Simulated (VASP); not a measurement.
# YSi2Rh2 (I4/mmm) in VASP: notebook

YSi2Rh2 is run at these levels: r2SCAN; tasks: single point.

All numbers are computed with VASP 6.6.1; they aren't measurements. Logs are shortened: lines on timing, memory, paths and dates and some standing lists are left out, and cuts for length are marked.

### 1 The cell of the first run

The structure is tetragonal, space group I4/mmm (No. 139). The conventional cell has a = 4.043 Å, b = 4.043 Å, c = 9.949 Å, α = 90.00°, β = 90.00°, γ = 90.00°. Y (site symmetry 4/mmm) has 10 Si at 3.11 to 3.75 Å and 8 Rh at 3.21 Å and 4 Y at 4.04 Å within 4.1 Å. Within 3.2 Å of Si (site symmetry 4mm) lie 4 Rh at 2.39 Å and 1 Si at 2.44 Å and 4 Y at 3.11 Å. Within 3.3 Å of Rh (site symmetry -4m2) lie 4 Si at 2.39 Å and 4 Rh at 2.86 Å and 4 Y at 3.21 Å.

### 2 Single point, r2SCAN

File POSCAR:

```
YSi2Rh2
1.0
   -2.0216905352      2.0216905352      4.9745526345
    2.0216905352     -2.0216905352      4.9745526345
    2.0216905352      2.0216905352     -4.9745526345
Y Si Rh
1 2 2
Direct
    0.0000000000      0.0000000000      0.0000000000
    0.3773623477      0.3773623477      0.0000000000
    0.6226376523      0.6226376523      0.0000000000
    0.7500000000      0.2500000000      0.5000000000
    0.2500000000      0.7500000000      0.5000000000
```

File INCAR.step1:

```
ALGO = Normal ; EDIFF = 1E-4
ENCUT = 520 ; GGA = PE
ISMEAR = -1 ; LASPH = T
LCHARG = F ; LREAL = F
LWAVE = T ; NBANDS = 32
NELM = 80 ; PREC = Accurate
SIGMA = 0.1
```

File INCAR.step2:

```
ALGO = Normal ; EDIFF = 1E-7
ENCUT = 520 ; ISIF = 2
ISMEAR = -1 ; ISTART = 1
LASPH = T ; LCHARG = F
LMIXTAU = T ; LREAL = F
LWAVE = F ; METAGGA = R2SCAN
NBANDS = 32 ; NELM = 80
PREC = Accurate ; SIGMA = 0.1
```

File KPOINTS:

```
k-points
0
Gamma
  8 8 8
```

Potentials or basis: VASP PAW PBE potentials, release 64 (Y_sv, Si, Rh_pv).

Launch:

```
> cat potpaw_PBE.64/Y_sv/POTCAR potpaw_PBE.64/Si/POTCAR potpaw_PBE.64/Rh_pv/POTCAR > POTCAR
> cp INCAR.step1 INCAR
> mpirun -np 1 vasp_std > vasp.out
> cp INCAR.step2 INCAR
> mpirun -np 1 vasp_std > vasp.out
```

OUTCAR:

```text
EDIFF = 1E-7
   ENCUT = 520
   ISIF = 2
   ISMEAR = -1
   ISTART = 1
   LASPH = T
   LREAL = F
   METAGGA = R2SCAN
   NELM = 80
   PREC = Accurate

 ion  position               nearest neighbor table
   1  0.000  0.000  0.000-   3 3.11   3 3.11   3 3.11   2 3.11   3 3.11   2 3.11   2 3.11   2 3.11
                             5 3.21   5 3.21   4 3.21   4 3.21   4 3.21   5 3.21   5 3.21   4 3.21
   2  0.377  0.377  0.000-   4 2.39   5 2.39   5 2.39   4 2.39   3 2.44   1 3.11   1 3.11   1 3.11
                             1 3.11
   3  0.623  0.623  0.000-   4 2.39   5 2.39   5 2.39   4 2.39   2 2.44   1 3.11   1 3.11   1 3.11
                             1 3.11
   4  0.750  0.250  0.500-   3 2.39   2 2.39   2 2.39   3 2.39   5 2.86   5 2.86   5 2.86   5 2.86
                             1 3.21   1 3.21   1 3.21   1 3.21
   5  0.250  0.750  0.500-   3 2.39   2 2.39   2 2.39   3 2.39   4 2.86   4 2.86   4 2.86   4 2.86
                             1 3.21   1 3.21   1 3.21   1 3.21

  LATTYP: Found a body centered tetragonal cell.
 ALAT       =     4.0433810704
 C/A-ratio  =     2.4605905542

  Lattice vectors:

 A1 = (  -2.0216905352,   2.0216905352,   4.9745526345)
 A2 = (   2.0216905352,  -2.0216905352,   4.9745526345)
 A3 = (   2.0216905352,   2.0216905352,  -4.9745526345)

Analysis of symmetry for initial positions (statically):
=====================================================================
 Subroutine PRICEL returns:
 Original cell was already a primitive cell.

 Routine SETGRP: Setting up the symmetry group for a
 body centered tetragonal supercell.

 Subroutine GETGRP returns: Found 16 space group operations
 (whereof 16 operations were pure point group operations)
 out of a pool of 16 trial point group operations.

The static configuration has the point symmetry D_4h.

Analysis of symmetry for dynamics (positions and initial velocities):
=====================================================================
 Subroutine PRICEL returns:
 Original cell was already a primitive cell.

 Routine SETGRP: Setting up the symmetry group for a
 body centered tetragonal supercell.

 Subroutine GETGRP returns: Found 16 space group operations
 (whereof 16 operations were pure point group operations)
 out of a pool of 16 trial point group operations.

The dynamic configuration has the point symmetry D_4h.

 Subroutine INISYM returns: Found 16 space group operations
 (whereof 16 operations are pure point group operations),
 and found     1 'primitive' translations

----------------------------------------------------------------------------------------

                                     Primitive cell

  volume of cell :      81.3286

  direct lattice vectors                    reciprocal lattice vectors
    -2.021690535  2.021690535  4.974552635     0.000000000  0.247317773  0.100511551
     2.021690535 -2.021690535  4.974552635     0.247317773  0.000000000  0.100511551
     2.021690535  2.021690535 -4.974552635     0.247317773  0.247317773  0.000000000

  length of vectors
     5.737651014  5.737651014  5.737651014     0.266961893  0.266961893  0.349760148

  position of ions in fractional coordinates (direct lattice)
     0.000000000  0.000000000  0.000000000
     0.377362348  0.377362348  0.000000000
     0.622637652  0.622637652  0.000000000
     0.750000000  0.250000000  0.500000000
     0.250000000  0.750000000  0.500000000

  ion indices of the primitive-cell ions
   primitive index   ion index
                 1           1
                 2           2
                 3           3
                 4           4
                 5           5

----------------------------------------------------------------------------------------

 KPOINTS: k-points

Automatic generation of k-mesh.
 Grid dimensions read from file:
 generate k-points for:    8    8    8

 Generating k-lattice:

  Cartesian coordinates                     Fractional coordinates (reciprocal lattice)
     0.000000000  0.030914722  0.012563944     0.125000000  0.000000000  0.000000000
     0.030914722  0.000000000  0.012563944     0.000000000  0.125000000  0.000000000
     0.030914722  0.030914722  0.000000000     0.000000000  0.000000000  0.125000000

  Length of vectors
     0.033370237  0.033370237  0.043720019

  Shift w.r.t. Gamma in fractional coordinates (k-lattice)
     0.000000000  0.000000000  0.000000000

 Subroutine IBZKPT returns following result:
 ===========================================

 Found     59 irreducible k-points:

 Following reciprocal coordinates:
            Coordinates               Weight
  0.000000  0.000000  0.000000      1.000000
  0.125000 -0.000000  0.000000      8.000000
  0.250000 -0.000000  0.000000      8.000000
  0.375000  0.000000  0.000000      8.000000
  0.500000 -0.000000  0.000000      4.000000
  0.125000  0.125000  0.000000      8.000000
[... 16 lines left out ...]
  0.250000  0.125000  0.125000     16.000000
[... 20 lines left out ...]
   EDIFF  = 0.1E-06   stopping-criterion for ELM
   LREAL  =      F    real-space projection
   EDIFFG = 0.1E-05   stopping-criterion for IOM
   NSW    =      0    number of steps for IOM
   IBRION =     -1    ionic relax: 0-MD 1-quasi-New 2-CG
   NFREE  =      0    steps in history (QN), initial steepest desc. (CG)
   ISIF   =      2    stress and relaxation
   ISYM   =      2    0-nonsym 1-usesym 2-fastsym
   POTIM  = 0.5000    time-step for ionic-motion
   TEBEG  =    0.0;   TEEND  =   0.0 temperature during run
   PSTRESS=    0.0 pullay stress
   NELECT =      49.0000    total number of electrons
   NUPDOWN=      -1.0000    fix difference up-down
   EMIN   =  10.00;   EMAX   =-10.00  energy-range for DOS
   EFERMI =   0.00;   METHOD = LEGACY
   ISMEAR =    -1;   SIGMA  =   0.10  broadening in eV -4-tet -1-fermi 0-gaus
   EFERMI_NEDOS =   21; number of points for ismear=-14 and -15
   IALGO  =     38    algorithm
   IMIX   =      4    mixing-type and parameters
     AMIX     =   0.40;   BMIX     =  1.00
     AMIX_MAG =   1.60;   BMIX_MAG =  1.00
  volume/ion in A,a.u.               =      16.27       109.77
  Fermi-wavevector in a.u.,A,eV,Ry     =   1.382693  2.612911 26.012158  1.911840
  Thomas-Fermi vector in A             =   2.507360
   LORBIT       =      0    0 simple, 1 ext, 2 COOP (PROOUT), +10 PAW based schemes
   METAGGA = R2SCAN    functional components
   LHFCALC =     F    Hartree Fock is set to
   AEXX    =    0.0000 exact exchange contribution
   IVDW    =     0    specifies the selected vdW correction
   LEPSILON=     F    determine dielectric tensor
   LRPA    =     F    only Hartree local field effects (RPA)
 non-spin polarized calculation
  energy-cutoff  :      520.00
  volume of cell :       81.33
 maximum number of plane-waves:      2206
 NGX is ok and might be reduce to    48
   NGX = 21   NGY = 21   NGZ = 21

 number of electron      49.0000003 magnetization

 Free energy of the ion-electron system (eV)
  ---------------------------------------------------
  ext. energy  EPLUGINS =         0.00000000
  ---------------------------------------------------
  free energy    TOTEN  =       -92.13541330 eV

  energy without entropy =      -92.06776296  energy(sigma->0) =      -92.10158813

 E-fermi :   8.9037     XC(G=0): -12.7107

 val. band max:        8.8769289755   @ k =  -0.1250   0.3750   0.1250
 cond. band min:       8.9230188761   @ k =  -0.1250   0.5000   0.1250
 fundamental gap:      0.0460899006
 Fermi energy:         8.9037207655

 k-point     1 :       0.0000    0.0000    0.0000
  band No.  band energies     occupation
      1     -39.4855      2.00000
      2     -39.4855      2.00000
      3     -39.2712      2.00000
      4     -39.2712      2.00000
      5     -39.2696      2.00000
      6     -39.2178      2.00000
[... 24 lines left out ...]
     31      13.7944      0.00000
     32      14.8998      0.00000

 k-point     2 :       0.1250   -0.0000    0.0000
  band No.  band energies     occupation
      1     -39.4781      2.00000
      2     -39.4774      2.00000
      3     -39.2802      2.00000
      4     -39.2794      2.00000
      5     -39.2675      2.00000
      6     -39.2197      2.00000
[... 24 lines left out ...]
     31      14.1241      0.00000
     32      14.4155      0.00000
[... 733 lines left out ...]
     31      14.0127      0.00000
     32      14.5074      0.00000

 k-point    24 :       0.3750    0.1250    0.1250
  band No.  band energies     occupation
      1     -39.4763      2.00000
      2     -39.4760      2.00000
      3     -39.2879      2.00000
      4     -39.2879      2.00000
      5     -39.2431      2.00000
      6     -39.2430      2.00000
[... 24 lines left out ...]
     31      14.2415      0.00000
     32      14.3205      0.00000

 [... further k-points ...]

------------------------ aborting loop because EDIFF is reached ----------------------------------------

  FORCE on cell =-STRESS in cart. coord.  units (eV):
  Direction    XX          YY          ZZ          XY          YZ          ZX
  --------------------------------------------------------------------------------------
  -------------------------------------------------------------------------------------
  Total        0.0935584      0.0935584      0.0301586      0.0000000      0.0000000     -0.0000000
  in kB        1.8431041      1.8431041      0.5941255      0.0000000      0.0000000     -0.0000000
  external PRESSURE =       1.4267779 kB  Pullay stress =       0.0000000 kB

 VOLUME and BASIS-vectors are now :
 -----------------------------------------------------------------------------
  energy-cutoff  :      520.00
  volume of cell :       81.33
      direct lattice vectors                 reciprocal lattice vectors
    -2.021690535  2.021690535  4.974552635     0.000000000  0.247317773  0.100511551
     2.021690535 -2.021690535  4.974552635     0.247317773  0.000000000  0.100511551
     2.021690535  2.021690535 -4.974552635     0.247317773  0.247317773  0.000000000

 POSITION                                       TOTAL-FORCE (eV/Angst)
 -----------------------------------------------------------------------------------
      0.00000      0.00000      0.00000        -0.000000     -0.000000      0.000000
      0.00000      0.00000      3.75442         0.000000      0.000000      0.041727
      0.00000      0.00000      6.19469        -0.000000     -0.000000     -0.041727
     -0.00000      2.02169      2.48728        -0.000000     -0.000000      0.000000
      2.02169     -0.00000      2.48728        -0.000000     -0.000000      0.000000
 -----------------------------------------------------------------------------------
    total drift:                                0.000000     -0.000000      0.000000

  FREE ENERGIE OF THE ION-ELECTRON SYSTEM (eV)
  ---------------------------------------------------
  free  energy   TOTEN  =       -92.1354132961 eV

  energy  without entropy=      -92.0677629567  energy(sigma->0) =      -92.10158813
```

Run time: 55 min. Hardware: 1 thread of Intel Xeon 8259CL, shared host; peak memory 0.49 GiB.

What came out:

```yaml
Free_energy: -92.1354 eV
Pressure: 0.1 GPa
Largest_force: 0.042 eV/Å
Band_gap_on_the_k_mesh: zero (an odd number of electrons rules out a gap without spin polarisation)
```

Forces in eV/Å, atoms in the order of the input:
```
Y    0.000  0.000  0.000
Si   0.000  0.000  0.042
Si   0.000  0.000 -0.042
Rh   0.000  0.000  0.000
Rh   0.000  0.000  0.000
```

Stress tensor (GPa, compression positive):
```
0.18 0.00 0.00
0.00 0.18 0.00
0.00 0.00 0.06
```

Levels at points of the mesh, in eV from the Fermi level:
```tsv
k point	band 21	band 22	band 23	band 24	band 25	band 26	band 27	band 28	band 29	band 30
(0.00, 0.00, 0.00)	-1.92	-1.46	-0.90	-0.90	-0.40	0.03	2.25	2.25	2.98	4.19
(0.50, 0.00, 0.00)	-2.97	-2.93	-2.36	-1.48	-0.08	2.11	2.14	3.11	3.92	4.07
(0.50, 0.50, 0.00)	-2.94	-2.01	-1.96	-1.93	-1.42	0.54	0.86	3.67	4.15	4.67
(0.50, 0.50, 0.50)	-1.44	-0.54	-0.54	0.03	0.10	1.55	2.61	3.68	3.68	4.19
```

Caveat: the PAW data sets were made with another functional, which shifts forces and pressure a little.

### 3 Single point, r2SCAN

This run uses another cell than the first one, of 15.29 Å³/atom.

File POSCAR:

```
YSi2Rh2
1.0
   -1.9804199600      1.9804199600      4.8730026600
    1.9804199600     -1.9804199600      4.8730026600
    1.9804199600      1.9804199600     -4.8730026600
Y Si Rh
1 2 2
Direct
    0.0000000000      0.0000000000      0.0000000000
    0.3794264745      0.3794264745      0.0000000000
    0.6205735255      0.6205735255      0.0000000000
    0.7500000000      0.2500000000      0.5000000000
    0.2500000000      0.7500000000      0.5000000000
```

File INCAR.step1:

```
PREC     = Accurate       # precision mode
ENCUT    = 520            # plane-wave cutoff, eV
ISMEAR   = -1             # smearing method
SIGMA    = 0.1            # smearing width, eV
LREAL    = F              # projectors in reciprocal space
LASPH    = T              # aspherical terms in the spheres
NELM     = 60             # most SCF steps
NBANDS   = 32             # bands
GGA      = PE             # functional
ALGO     = Normal         # electronic algorithm
EDIFF    = 1E-4           # SCF threshold, eV
LWAVE    = T              # write WAVECAR
LCHARG   = F              # write CHGCAR
```

File INCAR.step2:

```
PREC     = Accurate       # precision mode
ENCUT    = 520            # plane-wave cutoff, eV
EDIFF    = 1E-7           # SCF threshold, eV
ISMEAR   = -1             # smearing method
SIGMA    = 0.1            # smearing width, eV
LREAL    = F              # projectors in reciprocal space
LASPH    = T              # aspherical terms in the spheres
NELM     = 60             # most SCF steps
ALGO     = Normal         # electronic algorithm
ISIF     = 2              # what is computed and relaxed
LWAVE    = F              # write WAVECAR
LCHARG   = F              # write CHGCAR
METAGGA  = R2SCAN         # meta-GGA
LMIXTAU  = T            
NBANDS   = 32             # bands
ISTART   = 1
```

File KPOINTS:

```
Automatic mesh
0
Gamma
  11 11 11
```

Potentials or basis: VASP PAW PBE potentials, release 64 (Y_sv, Si, Rh_pv).

Launch:

```
> cat potpaw_PBE.64/Y_sv/POTCAR potpaw_PBE.64/Si/POTCAR potpaw_PBE.64/Rh_pv/POTCAR > POTCAR
> cp INCAR.step1 INCAR
> mpirun -np 1 vasp_std > vasp.out
> cp INCAR.step2 INCAR
> mpirun -np 1 vasp_std > vasp.out
```

It took 55 min on 1 thread of Intel Xeon 8259CL, shared host; peak memory 0.52 GiB.

Results (log left out):

| Property | Result |
| --- | --- |
| Free energy | -91.9635 eV |
| Pressure | 11.9 GPa |
| Largest force | 0.038 eV/Å |
| Band gap on the k mesh | zero (an odd number of electrons rules out a gap without spin polarisation) |

Forces on the atoms (eV/Å):
```
Y    0.000  0.000  0.000
Si   0.000  0.000  0.038
Si   0.000  0.000 -0.038
Rh   0.000  0.000  0.000
Rh   0.000  0.000  0.000
```

Stress tensor (GPa, compression positive):
```
12.13  0.00  0.00
 0.00 12.13  0.00
 0.00  0.00 11.47
```

Levels at points of the mesh, in eV from the Fermi level:
```tsv
k point	band 21	band 22	band 23	band 24	band 25	band 26	band 27	band 28	band 29	band 30
(0.00, 0.00, 0.00)	-2.05	-1.43	-0.91	-0.91	-0.53	0.18	2.28	2.28	3.10	4.41
```

Caveat: the cell stands under pressure; the PAW data sets were made with another functional, which shifts forces and pressure a little.

### 4 Single point, r2SCAN

This run uses another cell than the first one, of 17.24 Å³/atom.

File POSCAR:

```
YSi2Rh2
1.0
   -2.0613415900      2.0613415900      5.0721176500
    2.0613415900     -2.0613415900      5.0721176500
    2.0613415900      2.0613415900     -5.0721176500
Y Si Rh
1 2 2
Direct
    0.0000000000      0.0000000000      0.0000000000
    0.3748919593      0.3748919593      0.0000000000
    0.6251080407      0.6251080407      0.0000000000
    0.7500000000      0.2500000000      0.5000000000
    0.2500000000      0.7500000000      0.5000000000
```

File INCAR.step1:

```
PREC     = Accurate       # precision mode
ENCUT    = 520            # plane-wave cutoff, eV
ISMEAR   = -1             # smearing method
SIGMA    = 0.1            # smearing width, eV
LREAL    = False          # projectors in reciprocal space
LASPH    = True           # aspherical terms in the spheres
NELM     = 60             # most SCF steps
NBANDS   = 32             # bands
GGA      = PE             # functional
ALGO     = Normal         # electronic algorithm
EDIFF    = 1E-4           # SCF threshold, eV
LWAVE    = True           # write WAVECAR
LCHARG   = False          # write CHGCAR
```

File INCAR.step2:

```
PREC     = Accurate       # precision mode
ENCUT    = 520            # plane-wave cutoff, eV
EDIFF    = 1E-6           # SCF threshold, eV
ISMEAR   = -1             # smearing method
SIGMA    = 0.1            # smearing width, eV
LREAL    = False          # projectors in reciprocal space
LASPH    = True           # aspherical terms in the spheres
NELM     = 60             # most SCF steps
ALGO     = Normal         # electronic algorithm
ISIF     = 2              # what is computed and relaxed
LWAVE    = False          # write WAVECAR
LCHARG   = True           # write CHGCAR
METAGGA  = R2SCAN         # meta-GGA
LMIXTAU  = True         
LELF     = True           # ELF
LVHAR    = True         
NBANDS   = 32             # bands
ISTART   = 1
```

KPOINTS is that of step 3.

Launch:

```
> cat potpaw_PBE.64/Y_sv/POTCAR potpaw_PBE.64/Si/POTCAR potpaw_PBE.64/Rh_pv/POTCAR > POTCAR
> cp INCAR.step1 INCAR
> mpirun -np 1 vasp_std > vasp.out
> cp INCAR.step2 INCAR
> mpirun -np 1 vasp_std > vasp.out
```

Run time: 63 min. Hardware: 1 thread of Intel Xeon 8259CL, shared host; peak memory 0.64 GiB.

It converged, with:

```yaml
Free_energy: -92.0061 eV
Pressure: -8.2 GPa
Largest_force: 0.029 eV/Å
Band_gap_on_the_k_mesh: zero (an odd number of electrons rules out a gap without spin polarisation)
```

Forces in eV/Å, atoms in the order of the input:
```
Y    0.000  0.000  0.000
Si   0.000  0.000  0.029
Si   0.000  0.000 -0.029
Rh   0.000  0.000  0.000
Rh   0.000  0.000  0.000
```

Stress tensor (GPa, compression positive):
```
-8.25  0.00  0.00
 0.00 -8.25  0.00
 0.00  0.00 -8.01
```

Levels at points of the mesh, in eV from the Fermi level:
| k point | band 22 | band 23 | band 24 | band 25 | band 26 | band 27 | band 28 | band 29 |
| --- | --- | --- | --- | --- | --- | --- | --- | --- |
| (0.00, 0.00, 0.00) | -1.49 | -0.91 | -0.91 | -0.29 | -0.10 | 2.24 | 2.24 | 2.86 |

Caveat: the cell stands under tension; the PAW data sets were made with another functional, which shifts forces and pressure a little.

### 5 Overview

```tsv
cell	k mesh	gap on the mesh (eV)	pressure (GPa)	largest force (eV/Å)
a = 5.738 Å, angles 138.7, 138.7, 59.8°, 5 atoms, atomic positions A	8 × 8 × 8	none	0.1	0.04
a = 5.621 Å, angles 138.7, 138.7, 59.8°, 5 atoms, atomic positions B	11 × 11 × 11	none	11.9	0.04
a = 5.850 Å, angles 138.7, 138.7, 59.8°, 5 atoms, atomic positions C	11 × 11 × 11	none	-8.2	0.03
```

Alike in all rows: task single point; level r2SCAN; potentials or basis VASP PAW PBE potentials, release 64 (Y_sv, Si, Rh_pv); no spin polarisation; cutoff (eV) 520; smearing fermi-dirac 0.1 eV.

Caveats: the PAW data sets were made with another functional, which shifts forces and pressure a little; the cell stands under pressure (at least some runs); the cell stands under tension (at least some runs).

Absolute energies hang on the potentials; compare differences alone.

The gap in the log of VASP goes by the Fermi energy; the results here count the filled bands.